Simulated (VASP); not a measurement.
# BaCd2As2 (P-3m1) in VASP: single point with PBEsol

Aim: the single point of BaCd2As2 with PBEsol.

Everything below comes from runs of VASP 6.6.1. Logs are shortened: lines on timing, memory, paths and dates and some standing lists are left out, and cuts for length are marked.

**1. The cell of the first run**

The structure is trigonal, space group P-3m1 (No. 164). Conventional cell: a = 4.496 Å, b = 4.496 Å, c = 7.602 Å, α = 90.00°, β = 90.00°, γ = 120.00°. Ba (site symmetry -3m) has 6 As at 3.27 Å and 6 Cd at 3.83 Å within 4.3 Å. Within 3.6 Å of Cd (site symmetry 3m) lie 4 As at 2.72 to 2.80 Å and 3 Cd at 3.26 Å. Within 3.6 Å of As (site symmetry 3m) lie 4 Cd at 2.72 to 2.80 Å and 3 Ba at 3.27 Å.

**2. Single point, PBEsol**

File INCAR:

```
SYSTEM = BaCd2As2
ALGO = Normal
EDIFF = 1E-6
ENCUT = 500
GGA = PS
GGA_COMPAT = .FALSE.
ISIF = 2
ISMEAR = 0
LASPH = .TRUE.
LCHARG = .FALSE.
LREAL = .FALSE.
LWAVE = .FALSE.
NBANDS = 30
NELM = 120
PREC = Accurate
SIGMA = 0.01
```

File KPOINTS:

```
k-points
0
G
  9 9 6
  0 0 0
```

File POSCAR:

```
BaCd2As2
1.0
    4.4962194866      0.0000000000      0.0000000000
   -2.2481097433      3.8938402964      0.0000000000
    0.0000000000      0.0000000000      7.6021331403
Ba Cd As
1 2 2
Direct
    0.0000000000      0.0000000000      0.0000000000
    0.6666666667      0.3333333333      0.3701343048
    0.3333333333      0.6666666667      0.6298656952
    0.6666666667      0.3333333333      0.7385310327
    0.3333333333      0.6666666667      0.2614689673
```

Potentials or basis: VASP PAW PBE potentials, release 64 (Ba_sv, Cd, As).

Launch:

```sh
> cat potpaw_PBE.64/Ba_sv/POTCAR potpaw_PBE.64/Cd/POTCAR potpaw_PBE.64/As/POTCAR > POTCAR
> mpirun -np 1 vasp_std > vasp.out
```

OUTCAR:

```text
SYSTEM = BaCd2As2
   EDIFF = 1E-6
   ENCUT = 500
   GGA = PS
   ISIF = 2
   ISMEAR = 0
   LASPH = .TRUE.
   LREAL = .FALSE.
   NELM = 120
   PREC = Accurate

 ion  position               nearest neighbor table
   1  0.000  0.000  0.000-   4 3.27   5 3.27   4 3.27   5 3.27   4 3.27   5 3.27   2 3.83   3 3.83
                             3 3.83   2 3.83   2 3.83   3 3.83
   2  0.667  0.333  0.370-   5 2.72   5 2.72   5 2.72   4 2.80   3 3.26   3 3.26   3 3.26   1 3.83
                             1 3.83   1 3.83
   3  0.333  0.667  0.630-   4 2.72   4 2.72   4 2.72   5 2.80   2 3.26   2 3.26   2 3.26   1 3.83
                             1 3.83   1 3.83
   4  0.667  0.333  0.739-   3 2.72   3 2.72   3 2.72   2 2.80   1 3.27   1 3.27   1 3.27
   5  0.333  0.667  0.261-   2 2.72   2 2.72   2 2.72   3 2.80   1 3.27   1 3.27   1 3.27

  LATTYP: Found a hexagonal cell.
 ALAT       =     4.4962194866
 C/A-ratio  =     1.6907833710

  Lattice vectors:

 A1 = (   4.4962194866,   0.0000000000,   0.0000000000)
 A2 = (  -2.2481097433,   3.8938402964,   0.0000000000)
 A3 = (   0.0000000000,   0.0000000000,   7.6021331403)

Analysis of symmetry for initial positions (statically):
=====================================================================
 Subroutine PRICEL returns:
 Original cell was already a primitive cell.

 Routine SETGRP: Setting up the symmetry group for a
 hexagonal supercell.

 Subroutine GETGRP returns: Found 12 space group operations
 (whereof 12 operations were pure point group operations)
 out of a pool of 24 trial point group operations.

The static configuration has the point symmetry D_3d.

Analysis of symmetry for dynamics (positions and initial velocities):
=====================================================================
 Subroutine PRICEL returns:
 Original cell was already a primitive cell.

 Routine SETGRP: Setting up the symmetry group for a
 hexagonal supercell.

 Subroutine GETGRP returns: Found 12 space group operations
 (whereof 12 operations were pure point group operations)
 out of a pool of 24 trial point group operations.

The dynamic configuration has the point symmetry D_3d.

 Subroutine INISYM returns: Found 12 space group operations
 (whereof 12 operations are pure point group operations),
 and found     1 'primitive' translations

----------------------------------------------------------------------------------------

                                     Primitive cell

  volume of cell :     133.0948

  direct lattice vectors                    reciprocal lattice vectors
     4.496219487  0.000000000  0.000000000     0.222409071  0.128407937  0.000000000
    -2.248109743  3.893840296  0.000000000     0.000000000  0.256815874  0.000000000
     0.000000000  0.000000000  7.602133140     0.000000000  0.000000000  0.131542027

  length of vectors
     4.496219487  4.496219487  7.602133140     0.256815874  0.256815874  0.131542027

  position of ions in fractional coordinates (direct lattice)
     0.000000000  0.000000000  0.000000000
     0.666666667  0.333333333  0.370134305
     0.333333333  0.666666667  0.629865695
     0.666666667  0.333333333  0.738531033
     0.333333333  0.666666667  0.261468967

  ion indices of the primitive-cell ions
   primitive index   ion index
                 1           1
                 2           2
                 3           3
                 4           4
                 5           5

----------------------------------------------------------------------------------------

 KPOINTS: k-points

Automatic generation of k-mesh.
 Grid dimensions read from file:
 generate k-points for:    9    9    6

 Generating k-lattice:

  Cartesian coordinates                     Fractional coordinates (reciprocal lattice)
     0.024712119  0.014267549  0.000000000     0.111111111  0.000000000  0.000000000
     0.000000000  0.028535097  0.000000000     0.000000000  0.111111111  0.000000000
     0.000000000  0.000000000  0.021923671     0.000000000  0.000000000  0.166666667

  Length of vectors
     0.028535097  0.028535097  0.021923671

  Shift w.r.t. Gamma in fractional coordinates (k-lattice)
     0.000000000  0.000000000  0.000000000

 Subroutine IBZKPT returns following result:
 ===========================================

 Found     62 irreducible k-points:

 Following reciprocal coordinates:
            Coordinates               Weight
  0.000000  0.000000  0.000000      1.000000
  0.111111 -0.000000  0.000000      6.000000
  0.222222  0.000000  0.000000      6.000000
  0.333333 -0.000000  0.000000      6.000000
  0.444444  0.000000  0.000000      6.000000
  0.111111  0.111111  0.000000      6.000000
[... 16 lines left out ...]
  0.222222  0.111111  0.166667     12.000000
 -0.111111  0.333333  0.166667     12.000000
 [... further k-points ...]
   k-points           NKPTS =     62   k-points in BZ     NKDIM =     62   number of bands    NBANDS=     30
   number of dos      NEDOS =    301   number of ions     NIONS =      5
   total plane-waves  NPLWV =  72576
   dimension x,y,z NGX =    36 NGY =   36 NGZ =   56
   dimension x,y,z NGXF=    72 NGYF=   72 NGZF=  112
   ions per type =               1   2   2
   NGX,Y,Z   is equivalent  to a cutoff of  13.31, 13.31, 12.25 a.u.
   NGXF,Y,Z  is equivalent  to a cutoff of  26.62, 26.62, 24.49 a.u.
 SYSTEM =  BaCd2As2
   PREC   = accura    normal or accurate (medium, high low for compatibility)
   ISTART =      0    job   : 0-new  1-cont  2-samecut
   ICHARG =      2    charge: 1-file 2-atom 10-const
   ISPIN  =      1    spin polarized calculation?
   LNONCOLLINEAR =      F non collinear calculations
   LSORBIT =      F    spin-orbit coupling
   LASPH  =      T    aspherical Exc in radial PAW
   ENCUT  =  500.0 eV  36.75 Ry    6.06 a.u.   8.20  8.20 13.86*2*pi/ulx,y,z
   NELM   =    120;   NELMIN=  2; NELMDL= -5     # of ELM steps
   EDIFF  = 0.1E-05   stopping-criterion for ELM
   LREAL  =      F    real-space projection
   EDIFFG = 0.1E-04   stopping-criterion for IOM
   NSW    =      0    number of steps for IOM
   IBRION =     -1    ionic relax: 0-MD 1-quasi-New 2-CG
   NFREE  =      0    steps in history (QN), initial steepest desc. (CG)
   ISIF   =      2    stress and relaxation
   ISYM   =      2    0-nonsym 1-usesym 2-fastsym
   POTIM  = 0.5000    time-step for ionic-motion
   TEBEG  =    0.0;   TEEND  =   0.0 temperature during run
   PSTRESS=    0.0 pullay stress
   NELECT =      44.0000    total number of electrons
   NUPDOWN=      -1.0000    fix difference up-down
   EMIN   =  10.00;   EMAX   =-10.00  energy-range for DOS
   EFERMI =   0.00;   METHOD = LEGACY
   ISMEAR =     0;   SIGMA  =   0.01  broadening in eV -4-tet -1-fermi 0-gaus
   EFERMI_NEDOS =   21; number of points for ismear=-14 and -15
   IALGO  =     38    algorithm
   IMIX   =      4    mixing-type and parameters
     AMIX     =   0.40;   BMIX     =  1.00
     AMIX_MAG =   1.60;   BMIX_MAG =  1.00
  volume/ion in A,a.u.               =      26.62       179.63
  Fermi-wavevector in a.u.,A,eV,Ry     =   1.131980  2.139132 17.434211  1.281378
  Thomas-Fermi vector in A             =   2.268680
   LORBIT       =      0    0 simple, 1 ext, 2 COOP (PROOUT), +10 PAW based schemes
   GGA     = PS    functional components
   LHFCALC =     F    Hartree Fock is set to
   AEXX    =    0.0000 exact exchange contribution
   IVDW    =     0    specifies the selected vdW correction
   LEPSILON=     F    determine dielectric tensor
   LRPA    =     F    only Hartree local field effects (RPA)
 non-spin polarized calculation
 Gauss-broadening in eV      SIGMA  =   0.01
  energy-cutoff  :      500.00
  volume of cell :      133.09
 maximum number of plane-waves:      3408
 NGX is ok and might be reduce to    36
   NGX = 17   NGY = 17   NGZ = 27

 number of electron      43.9999999 magnetization

 Free energy of the ion-electron system (eV)
  ---------------------------------------------------
  ext. energy  EPLUGINS =         0.00000000
  ---------------------------------------------------
  free energy    TOTEN  =       -17.88422156 eV

  energy without entropy =      -17.88422156  energy(sigma->0) =      -17.88422156

 E-fermi :   3.0257     XC(G=0):  -9.7903

 val. band max:        2.8703935652   @ k =   0.0000   0.0000   0.0000
 cond. band min:       3.1090089944   @ k =   0.0000   0.0000   0.0000
 fundamental gap:      0.2386154292
 Fermi energy:         3.0256914206

 k-point     1 :       0.0000    0.0000    0.0000
  band No.  band energies     occupation
      1     -24.7252      2.00000
      2     -10.4163      2.00000
      3      -9.8335      2.00000
      4      -9.8335      2.00000
      5      -8.3120      2.00000
      6      -7.5044      2.00000
[... 22 lines left out ...]
     29       6.2629      0.00000
     30       7.4691      0.00000

 k-point     2 :       0.1111   -0.0000    0.0000
  band No.  band energies     occupation
      1     -24.7215      2.00000
      2     -10.3819      2.00000
      3      -9.9311      2.00000
      4      -9.8463      2.00000
      5      -8.2047      2.00000
      6      -7.5313      2.00000
[... 22 lines left out ...]
     29       6.2267      0.00000
     30       7.3587      0.00000

 k-point     3 :       0.2222    0.0000    0.0000
  band No.  band energies     occupation
      1     -24.7120      2.00000
      2     -10.2962      2.00000
      3     -10.1350      2.00000
      4      -9.8784      2.00000
      5      -7.9774      2.00000
      6      -7.5986      2.00000
[... 22 lines left out ...]
     29       6.7134      0.00000
     30       8.0043      0.00000

 k-point     4 :       0.3333   -0.0000    0.0000
  band No.  band energies     occupation
      1     -24.7012      2.00000
      2     -10.3585      2.00000
      3     -10.1587      2.00000
      4      -9.9143      2.00000
      5      -7.8309      2.00000
      6      -7.6177      2.00000
[... 616 lines left out ...]
     29       7.0816      0.00000
     30       7.5871      0.00000

 k-point    23 :       0.2222    0.1111    0.1667
  band No.  band energies     occupation
      1     -24.7047      2.00000
      2     -10.2768      2.00000
      3     -10.2012      2.00000
      4      -9.9260      2.00000
      5      -7.7915      2.00000
      6      -7.6815      2.00000
[... 22 lines left out ...]
     29       7.5509      0.00000
     30       7.9505      0.00000

 k-point    24 :      -0.1111    0.3333    0.1667
  band No.  band energies     occupation
      1     -24.7047      2.00000
      2     -10.2639      2.00000
      3     -10.2139      2.00000
      4      -9.9260      2.00000
      5      -7.8469      2.00000
      6      -7.6292      2.00000
[... 22 lines left out ...]
     29       7.5422      0.00000
     30       7.8813      0.00000

 [... further k-points ...]
[... 5 lines left out ...]
  --------------------------------------------------------------------------------------
  -------------------------------------------------------------------------------------
  Total        0.4878946      0.4878946      0.4801915      0.0000000     -0.0000000      0.0000000
  in kB        5.8732090      5.8732090      5.7804809      0.0000000     -0.0000000      0.0000000
  external PRESSURE =       5.8422996 kB  Pullay stress =       0.0000000 kB

 VOLUME and BASIS-vectors are now :
 -----------------------------------------------------------------------------
  energy-cutoff  :      500.00
  volume of cell :      133.09
      direct lattice vectors                 reciprocal lattice vectors
     4.496219487  0.000000000  0.000000000     0.222409071  0.128407937  0.000000000
    -2.248109743  3.893840296  0.000000000     0.000000000  0.256815874  0.000000000
     0.000000000  0.000000000  7.602133140     0.000000000  0.000000000  0.131542027

 POSITION                                       TOTAL-FORCE (eV/Angst)
 -----------------------------------------------------------------------------------
      0.00000      0.00000      0.00000         0.000000      0.000000      0.000000
      2.24811      1.29795      2.81381        -0.000000     -0.000000      0.000572
     -0.00000      2.59589      4.78832         0.000000      0.000000     -0.000572
      2.24811      1.29795      5.61441         0.000000     -0.000000     -0.030868
     -0.00000      2.59589      1.98772        -0.000000      0.000000      0.030868
 -----------------------------------------------------------------------------------
    total drift:                               -0.000000     -0.000000     -0.000000

  FREE ENERGIE OF THE ION-ELECTRON SYSTEM (eV)
  ---------------------------------------------------
  free  energy   TOTEN  =       -17.8842215558 eV

  energy  without entropy=      -17.8842215558  energy(sigma->0) =      -17.88422156
```

Run time: 3.4 min. Hardware: 1 thread of Intel Xeon 8481C, shared host; peak memory 0.41 GiB.

Results:

| Property | Result |
| --- | --- |
| Free energy | -17.8842 eV |
| Pressure | 0.6 GPa |
| Largest force | 0.031 eV/Å |
| Band gap on the k mesh | 0.24 eV |

Forces on the atoms (eV/Å):
```
Ba   0.000  0.000  0.000
Cd   0.000  0.000  0.001
Cd   0.000  0.000 -0.001
As   0.000  0.000 -0.031
As   0.000  0.000  0.031
```

Caveat: semilocal functionals underestimate gaps, and a narrow one can read as zero; the PAW data sets were made with another functional, which shifts forces and pressure a little; spin-orbit coupling is left out, which moves the levels of the heavy elements. A k mesh can miss the band edges.
